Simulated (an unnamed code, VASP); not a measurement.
# AlAs in two plane-wave programs, part 2 of 2

Wanted: the spread between two codes on one cell, functional and k mesh. The structure shown is the end of the unnamed-code relaxation below.

VASP 6.6.1 and the unnamed code.

So far. Step 6 (VASP: single point, PBE, pair 2): The run ends at a pressure of 0.64 GPa.

### Step 7. Side by side

What differs besides the data sets and the points named for the pairs above, as far as they apply: the data sets hold 18 valence electrons in the unnamed code (on its PAW soft_1 files) and 8 in VASP. Total energies have different zeros and are not compared.

Compared:

```tsv
quantity	unnamed code	VASP	difference
pressure (GPa)	0.46	0.64	-0.18
gap on the k mesh (eV)	1.329	1.319	+0.010
```

A gap on the mesh is an upper bound, since the band edges may lie between its points.

### Step 8. The unnamed code: relaxation, PBE

This run makes the geometry at which the two programs are then compared. The cell compared in this pair holds 46.50 Å³, against 46.66 Å³ for the pair before.

The structure compared here is the end of the unnamed-code relaxation.

The input, input.yaml:

```yaml
crystal:
  lattice:
    - [0.0, 2.8830006173, 2.7780987027]
    - [2.8830006173, 0.0, 2.7780987027]
    - [2.8830006173, 2.8830006173, 0.0]
  atoms:
    - { symbol: Al, position: [0.0, 0.0, 0.0] }
    - { symbol: As, position: [0.75, 0.75, 0.75] }
  conventional_axes: [[-1, 1, 1], [1, -1, 1], [1, 1, -1]]
kpoints:
  mp_grid: { grid: [12, 12, 12] }
hamiltonian:
  xc: pbe
  pseudopotentials: { kind: paw, paw: { folder: soft_1 } }
scf:
  occupations: { method: fixed }
output:
  forces: true
  stress: true
  eigenvalues: true
relax:
  adjacent_minimum: "off"
  f_tol: 0.001
  max_steps: 60
  cell: { stress_tol: 0.01, fix: [c, angles] }
```

On the command line:

```console
$ dft run input.yaml --threads 4 --pin off --max-ram 10240MiB --backend cpu --events-out ev --progress --plain --runs-dir out
```

Numbers of over 12 decimals in the logs are rounded to 6 here.

The program printed:

```text
[...]
Crystal: 2 atoms, lattice volume = 46.181 Å³
Basis set: ecut = 420 eV, 925 PW (Γ), exchange–correlation on 54×54×60 points (8 copies of the dense FFT grid, shifted against one another)
Bands: 13, of which v1, the nominal top of the filled ones, is band 9 counted from 1 (8 counted from 0)
Symmetry: 8 space group operations
[...]
k-points: 163 of 1728 (time reversal used)
[...]
k-point 162: bands = [... 5 lower, -3.9171, 0.6857, 3.5640, 3.5640, 7.2139, 7.9016, 15.9313, 15.9313]
--- Relaxed structure (3 steps of the walk, 3 accepted, 1 SCFs on fresh bases) ---
[...]
cell:  # Å, volume = 46.4980 Å³
    - [0, 2.892866, 2.7780987027]
    - [2.892866, 0, 2.7780987027]
    - [2.892866, 2.892866, 0]
  atoms:
    - { symbol: Al, position: [0, 0, 0] }
    - { symbol: As, position: [0.75, 0.75, 0.75] }
[key lines of the parts left out:]
SCF converged after 5 iterations
Free energy (F): -5394.615102 eV
Fermi energy:    5.969592 eV
P = ⅓ Tr σ = 0.6779 GPa (6.779 kbar)
```

The job ended after 9.8 s (4 threads of Arm Neoverse V2, shared host; peak memory 0.44 GiB).

### Step 9. VASP: single point, PBE, pair 3

The same cell, functional and mesh now go to VASP, with its own data sets.

The input, INCAR:

```
SYSTEM = AlAs
PREC = Accurate
ENCUT = 500
EDIFF = 1E-06
NELM = 120
ISMEAR = 0
SIGMA = 0.01
LREAL = .FALSE.
ALGO = Normal
GGA = PE
NBANDS = 10
LORBIT = 11
LWAVE = .FALSE.
LCHARG = .FALSE.
ISIF = 2
LASPH = .TRUE.
GGA_COMPAT = .FALSE.
EFERMI = MIDGAP
KPAR = 2
```

The input, POSCAR:

```
AlAs
1.0
    0.0000000000      2.8928655003      2.7780987027
    2.8928655003      0.0000000000      2.7780987027
    2.8928655003      2.8928655003      0.0000000000
Al As
1 1
Direct
    0.0000000000      0.0000000000      0.0000000000
    0.7500000000      0.7500000000      0.7500000000
```

The input, KPOINTS:

```
Automatic mesh
0
Gamma
12 12 12
0 0 0
```

The projector-augmented-wave data sets are Al and As (PBE family, release 64).

On the command line:

```console
$ mpirun -np 2 vasp_std
```

The program printed:

```text
[... set-up lines as in an earlier step ...]
 entering main loop
       N       E                     dE             d eps       ncg     rms          rms(c)
DAV:   1     0.134381579141E+02    0.13438E+02   -0.29327E+03  3284   0.577E+02
DAV:   2    -0.872036491496E+01   -0.22159E+02   -0.21176E+02  4308   0.868E+01
DAV:   3    -0.959083158067E+01   -0.87047E+00   -0.86947E+00  4086   0.183E+01
DAV:   4    -0.959684520986E+01   -0.60136E-02   -0.60130E-02  3838   0.177E+00
[...]
DAV:  10    -0.937984210207E+01   -0.13769E-03   -0.20343E-04  3614   0.820E-02    0.869E-03
DAV:  11    -0.937984385327E+01   -0.17512E-05   -0.23670E-05  4036   0.206E-02    0.667E-03
DAV:  12    -0.937984376352E+01    0.89748E-07   -0.16095E-06  3490   0.718E-03
   1 F= -.93798438E+01 E0= -.93798438E+01  d E =0.000000E+00
```

OUTCAR, selected parts (step 9):

```text
  Total        0.0539301      0.0539301      0.6401325      0.0000000      0.0000000      0.0000000
  in kB        1.8582639      1.8582639     22.0569948      0.0000000      0.0000000      0.0000000
  external PRESSURE =       8.5911742 kB  Pullay stress =       0.0000000 kB

 POSITION                                       TOTAL-FORCE (eV/Angst)
 -----------------------------------------------------------------------------------
      0.00000      0.00000      0.00000         0.000000      0.000000      0.000000
      4.33930      4.33930      4.16715         0.000000     -0.000000     -0.000000
 -----------------------------------------------------------------------------------
    total drift:                                0.000000      0.000000     -0.000000

  FREE ENERGIE OF THE ION-ELECTRON SYSTEM (eV)
  ---------------------------------------------------
  free  energy   TOTEN  =        -9.3798437635 eV

  energy  without entropy=       -9.3798437635  energy(sigma->0) =       -9.37984376

[... 1 part as in an earlier step ...]

[... 2 further parts left out ...]
[key lines of the parts left out:]
E-fermi :   4.4201
```

The run ends at a pressure of 0.86 GPa.

### Step 10. Comparison

What differs besides the data sets and the points named for the pairs above, as far as they apply: the data sets hold 18 valence electrons in the unnamed code (on its PAW soft_1 files) and 8 in VASP. Total energies have different zeros and are not compared.

Both answers:

```tsv
quantity	unnamed code	VASP	difference
pressure (GPa)	0.68	0.86	-0.18
gap on the k mesh (eV)	1.244	1.234	+0.010
```

A gap on the mesh is an upper bound, since the band edges may lie between its points.

### Step 11. Outcome

| Item | Value |
| --- | --- |
| difference in gap on the k mesh (single point, PBE, pair 1) | 0.0096 eV |
| difference in gap on the k mesh (single point, PBE, pair 2) | 0.010 eV |
| difference in gap on the k mesh (single point, PBE, pair 3) | 0.010 eV |

**Reading.** The difference in gap on the k mesh is 0.010 eV (single point, PBE, pair 3), within the 0.08 eV picked in this series as the mark of a large difference. The data sets hold unlike numbers of valence electrons (18 in the unnamed code and 8 in VASP), so part of the differences may come from the potentials. 5 further pairs of this series are not shown here. How closely two codes agree says nothing of how well the functional describes the real material.

[Lines on the potential files, build, host, timing and source positions are cut from VASP's logs without a mark.]

[Logs are printed without paths, hosts, clocks, repeated set-up lines and the standing remarks that a program may print on its own settings, such as how far it seeks lower states.]

[Hosts, paths, dates, database ids (printed as entryN), source tags and the programs' standing remarks are cut or masked in the printed files.]

[VASP runs that did not converge can be left out without a line of their own.]
